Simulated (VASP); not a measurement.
# HfTeSe (P3m1) in VASP: notebook, part 3 of 3

VASP 6.6.1. Earlier steps stand in the parts before.

## 5. Single point, PBEsol (volume scaled by 1.06)

INCAR reads:

```
SYSTEM = HfTeSe
ALGO = Normal
EDIFF = 1E-6
ENCUT = 500
GGA = PS
GGA_COMPAT = .False.
ISIF = 2
ISMEAR = -1
LASPH = .True.
LCHARG = .False.
LREAL = .False.
LWAVE = .False.
NBANDS = 18
NELM = 120
PREC = Accurate
SIGMA = 0.05
```

KPOINTS reads:

```
k-points
0
Gamma
  8 8 4
  0 0 0
```

POSCAR reads:

```
HfTeSe
1.0
    3.9601893664      0.0000000000      0.0000000000
   -1.9800946833      3.4296245951      0.0000000000
    0.0000000000      0.0000000000      6.9023502135
Hf Te Se
1 1 1
Direct
    0.0000000000      0.0000000000      0.9817656800
    0.6666666667      0.3333333333      0.2507150000
    0.3333333333      0.6666666667      0.7675193100
```

Potentials or basis: VASP PAW PBE potentials, release 64 (Hf_pv, Te, Se).

Started as:

```console
$ cat potpaw_PBE.64/Hf_pv/POTCAR potpaw_PBE.64/Te/POTCAR potpaw_PBE.64/Se/POTCAR > POTCAR
$ mpirun -np 1 vasp_std > vasp.out
```

OUTCAR:

```text
SYSTEM = HfTeSe
   EDIFF = 1E-6
   ENCUT = 500
   GGA = PS
   ISIF = 2
   ISMEAR = -1
   LASPH = .True.
   LREAL = .False.
   NELM = 120
   PREC = Accurate

 ion  position               nearest neighbor table
   1  0.000  0.000  0.982-   3 2.72   3 2.72   3 2.72   2 2.95   2 2.95   2 2.95
   2  0.667  0.333  0.251-   1 2.95   1 2.95   1 2.95
   3  0.333  0.667  0.768-   1 2.72   1 2.72   1 2.72

  LATTYP: Found a hexagonal cell.
 ALAT       =     3.9601893664
 C/A-ratio  =     1.7429343839

  Lattice vectors:

 A1 = (   3.9601893664,   0.0000000000,   0.0000000000)
 A2 = (  -1.9800946833,   3.4296245951,   0.0000000000)
 A3 = (   0.0000000000,   0.0000000000,   6.9023502135)

Analysis of symmetry for initial positions (statically):
=====================================================================
 Subroutine PRICEL returns:
 Original cell was already a primitive cell.

 Routine SETGRP: Setting up the symmetry group for a
 hexagonal supercell.

 Subroutine GETGRP returns: Found  6 space group operations
 (whereof  6 operations were pure point group operations)
 out of a pool of 24 trial point group operations.

The static configuration has the point symmetry C_3v.

Analysis of symmetry for dynamics (positions and initial velocities):
=====================================================================
 Subroutine PRICEL returns:
 Original cell was already a primitive cell.

 Routine SETGRP: Setting up the symmetry group for a
 hexagonal supercell.

 Subroutine GETGRP returns: Found  6 space group operations
 (whereof  6 operations were pure point group operations)
 out of a pool of 24 trial point group operations.

[... 115 lines left out ...]
   EMIN   =  10.00;   EMAX   =-10.00  energy-range for DOS
   EFERMI =   0.00;   METHOD = LEGACY
   ISMEAR =    -1;   SIGMA  =   0.05  broadening in eV -4-tet -1-fermi 0-gaus
   EFERMI_NEDOS =   21; number of points for ismear=-14 and -15
   IALGO  =     38    algorithm
   IMIX   =      4    mixing-type and parameters
     AMIX     =   0.40;   BMIX     =  1.00
     AMIX_MAG =   1.60;   BMIX_MAG =  1.00
  volume/ion in A,a.u.               =      31.25       210.88
  Fermi-wavevector in a.u.,A,eV,Ry     =   1.009786  1.908218 13.873414  1.019667
  Thomas-Fermi vector in A             =   2.142735
   LORBIT       =      0    0 simple, 1 ext, 2 COOP (PROOUT), +10 PAW based schemes
   GGA     = PS    functional components
   LHFCALC =     F    Hartree Fock is set to
   AEXX    =    0.0000 exact exchange contribution
   IVDW    =     0    specifies the selected vdW correction
   LEPSILON=     F    determine dielectric tensor
   LRPA    =     F    only Hartree local field effects (RPA)
 non-spin polarized calculation
  energy-cutoff  :      500.00
  volume of cell :       93.75
 maximum number of plane-waves:      2402
 NGX is ok and might be reduce to    30
   NGX = 15   NGY = 15   NGZ = 25

 number of electron      22.0000001 magnetization

 Free energy of the ion-electron system (eV)
  ---------------------------------------------------
  ext. energy  EPLUGINS =         0.00000000
  ---------------------------------------------------
  free energy    TOTEN  =       -20.90832251 eV

  energy without entropy =      -20.90249933  energy(sigma->0) =      -20.90541092

 E-fermi :   3.4967     XC(G=0):  -9.0854

 val. band max:        3.4805943983   @ k =   0.0000   0.0000   0.2500
 cond. band min:       3.5211906162   @ k =   0.5000   0.0000   0.5000
 fundamental gap:      0.0405962179
 Fermi energy:         3.4967146010

 k-point     1 :       0.0000    0.0000    0.0000
  band No.  band energies     occupation
      1     -28.3705      2.00000
      2     -28.3574      2.00000
      3     -28.3574      2.00000
      4      -9.8570      2.00000
      5      -7.6746      2.00000
      6      -1.4738      2.00000
[... 481 lines left out ...]
      5      -6.9642      2.00000
      6      -1.0366      2.00000
[... 10 lines left out ...]
     17       8.6717      0.00000
     18       9.4461      0.00000

 [... further k-points ...]

------------------------ aborting loop because EDIFF is reached ----------------------------------------

  FORCE on cell =-STRESS in cart. coord.  units (eV):
  Direction    XX          YY          ZZ          XY          YZ          ZX
  --------------------------------------------------------------------------------------
  -------------------------------------------------------------------------------------
  Total       -3.4077942     -3.4077942     -2.3956793      0.0000000     -0.0000000     -0.0000000
  in kB      -58.2404084    -58.2404084    -40.9430075      0.0000000     -0.0000000     -0.0000000
  external PRESSURE =     -52.4746081 kB  Pullay stress =       0.0000000 kB

 VOLUME and BASIS-vectors are now :
 -----------------------------------------------------------------------------
  energy-cutoff  :      500.00
  volume of cell :       93.75
      direct lattice vectors                 reciprocal lattice vectors
     3.960189366  0.000000000  0.000000000     0.252513177  0.145788551  0.000000000
    -1.980094683  3.429624595  0.000000000     0.000000000  0.291577102  0.000000000
     0.000000000  0.000000000  6.902350214     0.000000000  0.000000000  0.144878189

 POSITION                                       TOTAL-FORCE (eV/Angst)
 -----------------------------------------------------------------------------------
      0.00000      0.00000      6.77649        -0.000000     -0.000000     -0.029068
      1.98009      1.14321      1.73052         0.000000      0.000000     -0.576662
     -0.00000      2.28642      5.29769         0.000000      0.000000      0.605730
 -----------------------------------------------------------------------------------
    total drift:                                0.000000     -0.000000      0.000226

  FREE ENERGIE OF THE ION-ELECTRON SYSTEM (eV)
  ---------------------------------------------------
  free  energy   TOTEN  =       -20.9083225072 eV

  energy  without entropy=      -20.9024993259  energy(sigma->0) =      -20.90541092
```

stdout:

```text
POSCAR found type information on POSCAR HfTeSe
 POSCAR found :  3 types and       3 ions
 scaLAPACK will be used
 -----------------------------------------------------------------------------
|                                                                             |
|                                                                             |
|     You enforced a specific xc type in the INCAR file but a different       |
|     I HOPE YOU KNOW WHAT YOU ARE DOING!                                     |
|                                                                             |
 -----------------------------------------------------------------------------

 LDA part: xc-table for (Slater+PW92), standard interpolation
 POSCAR, INCAR and KPOINTS ok, starting setup
 FFT: planning ... GRIDC
 FFT: planning ... GRID_SOFT
 FFT: planning ... GRID
 WAVECAR not read
 entering main loop
```

Run time: 75 s. Hardware: 1 thread of AMD EPYC 7R13, shared host; peak memory 0.21 GiB.

What came out:

```yaml
Free_energy: -20.9083 eV
Pressure: -5.2 GPa
Largest_force: 0.606 eV/Å
Band_gap_on_the_k_mesh: zero (filled and empty bands overlap)
```

Forces in eV/Å, atoms in the order of the input:
```
Hf   0.000  0.000 -0.029
Te   0.000  0.000 -0.577
Se   0.000  0.000  0.606
```

Levels at points of the mesh, in eV from the Fermi level:
```
           k point  band 9  band 10  band 11  band 12  band 13  band 14
(0.00, 0.00, 0.00)   -0.72     0.03     0.03     0.80     0.80     1.11
(0.50, 0.00, 0.00)   -2.81    -2.27    -1.33     0.13     2.22     2.22
(0.00, 0.00, 0.50)   -2.29    -0.06    -0.06     0.79     0.79     1.32
(0.50, 0.00, 0.50)   -2.75    -1.60    -1.21     0.02     2.22     2.23
```

Caveat: the PAW data sets were made with another functional, which shifts forces and pressure a little; spin-orbit coupling is left out, which moves the levels of the heavy elements; this functional lacks dispersion, which binds the layers, so the pressure and a relaxed spacing across them are unreliable.

## 6. The runs side by side

```tsv
cell	gap on the mesh (eV)	pressure (GPa)	largest force (eV/Å)
a = 3.884, b = 3.884, c = 6.770 Å, angles 90.0, 90.0, 120.0°, 3 atoms	none	-2.0	0.11
a = 3.832, b = 3.832, c = 6.678 Å, angles 90.0, 90.0, 120.0°, 3 atoms	none	0.8	0.55
a = 3.858, b = 3.858, c = 6.724 Å, angles 90.0, 90.0, 120.0°, 3 atoms	none	-0.7	0.30
a = 3.960, b = 3.960, c = 6.902 Å, angles 90.0, 90.0, 120.0°, 3 atoms	none	-5.2	0.61
```

Alike in all rows: task single point; level PBEsol; potentials or basis VASP PAW PBE potentials, release 64 (Hf_pv, Te, Se); no spin polarisation; k mesh 8 × 8 × 4; cutoff (eV) 500; smearing fermi-dirac 0.05 eV.

Caveats: the PAW data sets were made with another functional, which shifts forces and pressure a little; spin-orbit coupling is left out, which moves the levels of the heavy elements; this functional lacks dispersion, which binds the layers, so the pressure and a relaxed spacing across them are unreliable.

Total energies depend on the potentials used, so only differences within one code and one set of settings carry meaning.
